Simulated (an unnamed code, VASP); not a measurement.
# Co3W: VASP beside the unnamed code

Aim: how closely do two programs agree when they are given the same cell, functional and k mesh? The two relaxations start from unlike cells of this crystal (the structure described is the unnamed code's start), so only their ends are compared.

Program: the unnamed code. Level of theory: plane waves, with VASP 6.6.1 beside it; LDA. Results are calculated unless marked as measured.

**1. The structure**

Symmetry: P6_3/mmc, No. 194, hexagonal system. The conventional cell has a = 5.055 Å, b = 5.055 Å, c = 4.117 Å, α = 90.00°, β = 90.00°, γ = 120.00°. Nearest to Co lie 8 Co at 2.47 to 2.59 Å and 4 W at 2.53 to 2.54 Å. Nearest to W lie 12 Co at 2.53 to 2.54 Å. Farther neighbours are not listed.

**2. The unnamed code: relaxation of cell and atoms, LDA**

The unnamed code runs on its default PAW (the set named soft_2) files.

The relaxed volume is the usual yardstick between codes: in a stiff, nearly cubic crystal its relative difference is about their pressure difference at one cell divided by the bulk modulus.

Input file input.yaml:

```yaml
crystal:
  lattice:
    - [5.0551601808, 0.0, 0.0]
    - [-2.5275800904, 4.3778971367, 0.0]
    - [0.0, 0.0, 4.1171319]
  atoms:
    - { symbol: Co, position: [0.83717837, 0.67435674, 0.25], spin: 3.0 }
    - { symbol: Co, position: [0.16282163, 0.83717837, 0.75], spin: 3.0 }
    - { symbol: Co, position: [0.67435674, 0.83717837, 0.75], spin: 3.0 }
    - { symbol: Co, position: [0.32564326, 0.16282163, 0.25], spin: 3.0 }
    - { symbol: Co, position: [0.83717837, 0.16282163, 0.25], spin: 3.0 }
    - { symbol: Co, position: [0.16282163, 0.32564326, 0.75], spin: 3.0 }
    - { symbol: W, position: [0.33333333, 0.66666667, 0.25] }
    - { symbol: W, position: [0.66666667, 0.33333333, 0.75] }
kpoints:
  mp_grid: { grid: [9, 9, 8] }
hamiltonian:
  xc: lda
scf:
  occupations: { method: gaussian, width: 0.1 }
output:
  forces: true
  stress: true
  eigenvalues: true
  populations: true
magnetization:
  spin_polarized: true
relax:
  adjacent_minimum: "off"
  f_tol: 0.005
  max_steps: 60
  cell: { stress_tol: 0.03 }
```

On the command line:

```bash
dft run input.yaml --threads 4 --pin off --max-ram 16384MiB --backend cpu --events-out ev --progress --plain --runs-dir out
```

Numbers of over 12 decimals in the logs are rounded to 6 here.

Log:

```text
Engine: dft, aarch64-unknown-linux-gnu
Pseudopotentials: kind: paw
Pseudopotential: Co, paw, valence charge 17, recommended cutoff 420 eV (normal), Co.paw
Pseudopotential: W, paw, valence charge 14, recommended cutoff 420 eV (normal), W.paw
Functional definition: SPW92
  exchange = slater_x
  correlation = pw_c
Crystal: 8 atoms, lattice volume = 91.116 Å³
Basis set: ecut = 420 eV, 1771 PW (Γ)
Bands: 89, of which v1, the nominal top of the filled ones, is band 65 counted from 1 (64 counted from 0)
Symmetry: 24 space group operations
Space group: P63/mmc (ITA 194), of the structure as read, at distance tolerance 4.5e-5 Å
Magnetic group: BNS 194.263 (UNI 1493), of the structure as read, at distance tolerance 4.5e-5 Å
k-points: 60 of 648
Non-local potential: Co, projectors of the file, l = 0: 3, l = 1: 2, l = 2: 3, l = 3: 1
Non-local potential: W, projectors of the file, l = 0: 3, l = 1: 2, l = 2: 2, l = 3: 1
PAW form: soft (Blöchl's): semilocal exchange-correlation on the pseudo side does not see the compensation charge
PAW frozen core: Co, regenerated for the run's functional, and the local potential with it (the file was generated under x = pbe(κ = 0.804, μ = 0.219515), c = pbe(β = 0.066725))
PAW frozen core: W, regenerated for the run's functional, and the local potential with it (the file was generated under x = pbe(κ = 0.804, μ = 0.219515), c = pbe(β = 0.066725))
PAW one-centre angular grid: Co, 590 points (default); XC on 64 Gauss nodes
PAW one-centre angular grid: W, 590 points (default); XC on 64 Gauss nodes
Initial density: superposition of atomic densities (chi_scale 0.1, normalization cell)
Starting moments: Σ|m| = 18 μB on 6 of 8 sites
Initial wavefunctions: pseudopotential atomic-orbital guess
Functional: x = slater, c = lda
SCF iter   1: F=—  HF=-50630.045246 eV  |F-HF|=—  |Δ(HF+E_count)|=         —  Δρ=1.45e-1 (↑1.45e-1 ↓4.22e-2)  dr2=1.46e1  dr2_m=4.01e0  M=11.926 μB ∫|m|=13.626 μB  β_m=0.30  ethr=3.10e-3  ⟨swp⟩=5.6  Hψ=35015  notcnv=0  defer=82
Mixer restart at iter 1: flushing history
preconditioner: auto → Kerker (q_TF=auto, 2.895 Å⁻¹)  [metal: Δε(μ)=0.003 eV  Ē_g=9.085 eV  σ=0.100 eV  W_gap=0.02  n_scr=32 (ndim 8)  ℏωp=31.6 eV  f_vac=0.000  D(μ)=9.88/eV (n_scr^D=136)]
spin=Collinear: Kerker preconditioning applied to the charge; magnetization (m = ρ↑ − ρ↓) channel mixes plain (no charge-response kernel on spin).
SCF iter   2: F=—  HF=-50625.748267 eV  |F-HF|=—  |Δ(HF+E_count)|=    4.30e0  Δρ=7.81e-2 (↑7.81e-2 ↓6.26e-2)  dr2=1.54e0  dr2_m=3.83e0  M=10.777 μB ∫|m|=12.650 μB  β_m=0.42  ethr=3.10e-3  ⟨swp⟩=2.1  Hψ=17732  notcnv=0  defer=1344
SCF iter   3: F=—  HF=-50629.092358 eV  |F-HF|=—  |Δ(HF+E_count)|=    3.34e0  Δρ=8.00e-2 (↑6.19e-2 ↓8.00e-2)  dr2=1.68e0  dr2_m=4.00e0  M=9.133 μB ∫|m|=11.377 μB  β_m=0.36  ethr=1.19e-3  ⟨swp⟩=2.0  Hψ=12609  notcnv=0  defer=1382
SCF iter   4: F=—  HF=-50632.419092 eV  |F-HF|=—  |Δ(HF+E_count)|=    3.33e0  Δρ=7.80e-2 (↑6.05e-2 ↓7.80e-2)  dr2=1.16e0  dr2_m=3.90e0  M=7.151 μB ∫|m|=9.918 μB  β_m=0.20  ethr=1.19e-3  ⟨swp⟩=2.4  Hψ=14248  notcnv=0  defer=1390
SCF iter   5: F=—  HF=-50635.018705 eV  |F-HF|=—  |Δ(HF+E_count)|=    2.60e0  Δρ=6.03e-2 (↑6.03e-2 ↓3.31e-2)  dr2=5.93e-1  dr2_m=1.75e0  M=5.483 μB ∫|m|=8.368 μB  β_m=0.68  ethr=8.92e-4  ⟨swp⟩=2.0  Hψ=14423  notcnv=0  defer=1457
SCF iter   6: F=—  HF=-50637.513464 eV  |F-HF|=—  |Δ(HF+E_count)|=    2.49e0  Δρ=2.87e-2 (↑2.87e-2 ↓1.73e-2)  dr2=9.03e-1  dr2_m=2.13e-1  M=1.516 μB ∫|m|=3.059 μB  β_m=0.87  ethr=4.57e-4  ⟨swp⟩=2.6  Hψ=18761  notcnv=0  defer=1443
SCF iter   7: F=—  HF=-50637.574688 eV  |F-HF|=—  |Δ(HF+E_count)|=         —  Δρ=2.30e-2 (↑1.54e-2 ↓2.30e-2)  dr2=8.02e-1  dr2_m=1.06e-1  M=1.329 μB ∫|m|=2.416 μB  β_m=0.87  ethr=4.57e-4  ⟨swp⟩=1.7  Hψ=12270  notcnv=0  defer=1500
Mixer restart at iter 7: flushing history
SCF iter   8: F=—  HF=-50637.815385 eV  |F-HF|=—  |Δ(HF+E_count)|=   2.41e-1  Δρ=2.10e-2 (↑2.10e-2 ↓1.80e-2)  dr2=6.73e-1  dr2_m=7.63e-3  M=1.479 μB ∫|m|=2.338 μB  β_m=0.68  ethr=4.57e-4  ⟨swp⟩=2.0  Hψ=19865  notcnv=0  defer=1502
SCF iter   9: F=—  HF=-50637.662154 eV  |F-HF|=—  |Δ(HF+E_count)|=   1.53e-1  Δρ=8.63e-3 (↑8.63e-3 ↓3.19e-3)  dr2=1.01e-1  dr2_m=9.04e-3  M=1.338 μB ∫|m|=2.131 μB  β_m=0.60  ethr=4.57e-4  ⟨swp⟩=2.1  Hψ=17653  notcnv=0  defer=1503
SCF iter  10: F=—  HF=-50637.656726 eV  |F-HF|=—  |Δ(HF+E_count)|=   5.43e-3  Δρ=3.50e-3 (↑3.50e-3 ↓1.78e-3)  dr2=4.50e-3  dr2_m=5.52e-3  M=1.336 μB ∫|m|=2.057 μB  β_m=0.80  ethr=7.78e-5  ⟨swp⟩=2.0  Hψ=12888  notcnv=0  defer=1503
SCF iter  11: F=—  HF=-50637.657234 eV  |F-HF|=—  |Δ(HF+E_count)|=   5.08e-4  Δρ=1.35e-3 (↑9.61e-4 ↓1.35e-3)  dr2=1.23e-4  dr2_m=1.08e-3  M=1.295 μB ∫|m|=1.930 μB  β_m=0.90  ethr=3.46e-6  ⟨swp⟩=2.5  Hψ=16704  notcnv=0  defer=1503
[...]
SCF iter  11: F=—  HF=-50637.882114 eV  |F-HF|=—  |Δ(HF+E_count)|=  7.28e-12  Δρ=1.96e-7 (↑1.77e-7 ↓1.96e-7)  dr2=1.19e-12  dr2_m=2.75e-11  M=0.389 μB ∫|m|=0.554 μB  β_m=0.88  ethr=1.00e-12  ⟨swp⟩=1.0  Hψ=10680  notcnv=0
SCF iter  12: F=—  HF=-50637.882114 eV  |F-HF|=—  |Δ(HF+E_count)|=  7.28e-12  Δρ=1.45e-7 (↑1.45e-7 ↓9.27e-8)  dr2=4.61e-11  dr2_m=6.15e-13  M=0.389 μB ∫|m|=0.554 μB  β_m=0.94  ethr=1.00e-12  ⟨swp⟩=1.0  Hψ=10680  notcnv=0
SCF iter  13: F=-50637.882114 eV  HF=-50637.882114 eV  |F-HF|=2.18e-11  |Δ(HF+E_count)|=  7.28e-12  Δρ=3.07e-8 (↑3.07e-8 ↓1.61e-8)  dr2=1.45e-12  dr2_m=4.63e-14  M=0.389 μB ∫|m|=0.554 μB  ethr=1.00e-12  ⟨swp⟩=4.9  Hψ=43329  notcnv=0
the starting moments were not kept: the SCF closed with an absolute magnetisation of 5.5e-1 μB, where they sum to 18 μB in size (6 sites). That is at most 0.1 of that sum.
SCF 8 converged in 13 iterations: F = -50637.882114 eV  dr2 = 1.45e-12
relax step   8: F+E_penalty+E_count = -50637.88211448 eV  Δ(F+E_penalty+E_count) = +3.524e-5 eV  max|allowed force component| = 1.546e-4 eV/Å  Δτ_max = 0.0000 Å  P = -0.004 GPa  Ω = 86.833 Å³  stress off target by 7.18e-3 GPa  SCF on the basis re-selected at this cell (its energy is not comparable with the rows above)  (13 SCF iters)
basis re-selected at this cell: Δ(F+E_penalty+E_count) = +3.524e-5 eV, ΔP = -0.000 GPa vs the last step (what re-selecting the basis moved, of the pressure what is left beyond the Pulay correction that the steps carried, after the strain that the cell walked since its last selection, with what the two solves' SCF thresholds leave and, on support functions, any second-order correction that the steps lacked; it is no m [...]
SCF converged after 13 iterations
Magnetization: 0.3889 μB (65.1944 up, 64.8056 down)
Absolute magnetization: 0.5540 μB (∫|ρ↑−ρ↓|, with the PAW one-centre terms)
Spin contamination: 0.0021 ħ² per cell (⟨S²⟩ above its minimum at these occupations)
Per-site moments (μB) at R_I (Å): [(0.078116, 0.998621), (0.078116, 0.998621), (0.078116, 0.998621), (0.078116, 0.998621), (0.078116, 0.998621), (0.078116, 0.998621), (-0.021409, 1.029926), (-0.021409, 1.029926)]
Free energy (F): -50637.882114 eV
Harris-Foulkes:  -50637.882114 eV  (|F-HF|=2.18e-11)
Internal energy: -50637.839396 eV  (E = F + TS)
E sigma→0 (E₀):  -50637.860755 eV
Entropy (-TS):   -0.042719 eV (-5.340 meV/atom)
Fermi energy:    22.186261 eV
--- Per-component energies (eV) ---
  E_band       = -1279.020499
  E_kinetic    = 3659.986960
  E_local      = -17995.804893  (includes V_loc(G=0)·N_el)
  E_nonlocal   = 2759.496266
  E_hartree    = 7608.403903
  E_xc         = -1488.798647
  E_vxc        = -1722.644282  (∫ρ·V_xc dr)
  E_paw        = -25332.982679  (= ΣΔE_a)
  E_vpaw       = -3196.862198  (= ΣTr[D̂ρ^β])
  E_aug_tail   = 0.000042  (compensation charges beyond the density's cutoff)
  E_ewald      = -19851.216157
  E_core_change = 3.075810  (= ΣΔE_core)
  E_smearing   = -0.042719  (= −TS)
  E_closure    = 0.000000  (closes the sum)
  Σ components = -50637.882114   (vs F -50637.882114, Δ=0.00e0)
--- Forces (eV/Å), atoms counted from 1 ---
  atom   1  Co    -0.00000000    -0.00015460     0.00000000
  atom   2  Co     0.00013389    -0.00007730     0.00000000
  atom   3  Co    -0.00013389    -0.00007730     0.00000000
  atom   4  Co     0.00013389     0.00007730     0.00000000
  atom   5  Co    -0.00013389     0.00007730     0.00000000
  atom   6  Co     0.00000000     0.00015460     0.00000000
  atom   7  W      0.00000000    -0.00000000     0.00000000
  atom   8  W      0.00000000     0.00000000     0.00000000
  max |Σ_I F_I| component: 1.39e-17 eV/Å
--- Stress (GPa, compression-positive) ---
       -0.007184       0.000000       0.000000
        0.000000      -0.007184       0.000000
        0.000000       0.000000       0.002149
  P = ⅓ Tr σ = -0.0041 GPa (-0.041 kbar)
--- Band table (eV; the first three rows and the last of 120) ---
  k-point 0 ↑: bands = [... 61 lower, 21.0909, 22.2260, 22.3816, 22.4044, 22.5475, 23.4848, 23.4848, 23.6568, ... 20 higher]
  k-point 1 ↑: bands = [... 61 lower, 21.2190, 21.9942, 22.2126, 22.2723, 22.3981, 23.4520, 23.4520, 23.6544, ... 20 higher]
  k-point 2 ↑: bands = [... 61 lower, 22.0344, 22.0344, 22.2110, 22.2602, 22.3799, 23.3159, 23.3159, 23.5621, ... 20 higher]
  k-point 59 ↓: bands = [... 61 lower, 21.0912, 21.2837, 21.2837, 22.2216, 22.2216, 22.8872, 22.8872, 23.0496, ... 20 higher]
--- Relaxed structure (6 steps of the walk, 6 accepted, 2 SCFs on fresh bases) ---
  F+E_penalty+E_count = -50637.88211448 eV   max|allowed force component| = 1.546e-4 eV/Å   (the final SCF, on the basis selected at the relaxed cell)
  cell:  # Å, volume = 86.8328 Å³
    - [5.003072, 0, 0.0]
    - [-2.501536, 4.332787, 0.0]
    - [0.0, 0.0, 4.005710]
  atoms:
    - { symbol: Co, position: [0.838706, 0.677412, 0.25] }
    - { symbol: Co, position: [0.161294, 0.838706, 0.75] }
    - { symbol: Co, position: [0.677412, 0.838706, 0.75] }
    - { symbol: Co, position: [0.322588, 0.161294, 0.25] }
    - { symbol: Co, position: [0.838706, 0.161294, 0.25] }
    - { symbol: Co, position: [0.161294, 0.322588, 0.75] }
    - { symbol: W, position: [0.333333, 0.666667, 0.25] }
    - { symbol: W, position: [0.666667, 0.333333, 0.75] }
--- Löwdin populations: 8 sites ---
  site symbol       q [e]    m [muB]
     0     Co     16.7804     0.0787
     1     Co     16.7804     0.0787
     2     Co     16.7804     0.0787
     3     Co     16.7804     0.0787
     4     Co     16.7804     0.0787
     5     Co     16.7804     0.0787
     6      W     13.9477    -0.0341
     7      W     13.9477    -0.0341
  spilling = 0.010938 (of n_electrons = 130.000000)
```

The job ended after 3.3 min (4 threads of Arm Neoverse V2, shared host; peak memory 1 GiB).

[end of part 1 of 2]

[Lines on the potential files, build, host, timing and source positions are cut from VASP's logs without a mark.]

[Logs are printed without paths, hosts, clocks, repeated set-up lines and the standing remarks that a program may print on its own settings, such as how far it seeks lower states.]

[Hosts, paths, dates, database ids (printed as entryN), source tags and the programs' standing remarks are cut or masked in the printed files.]

[VASP runs that did not converge can be left out without a line of their own.]
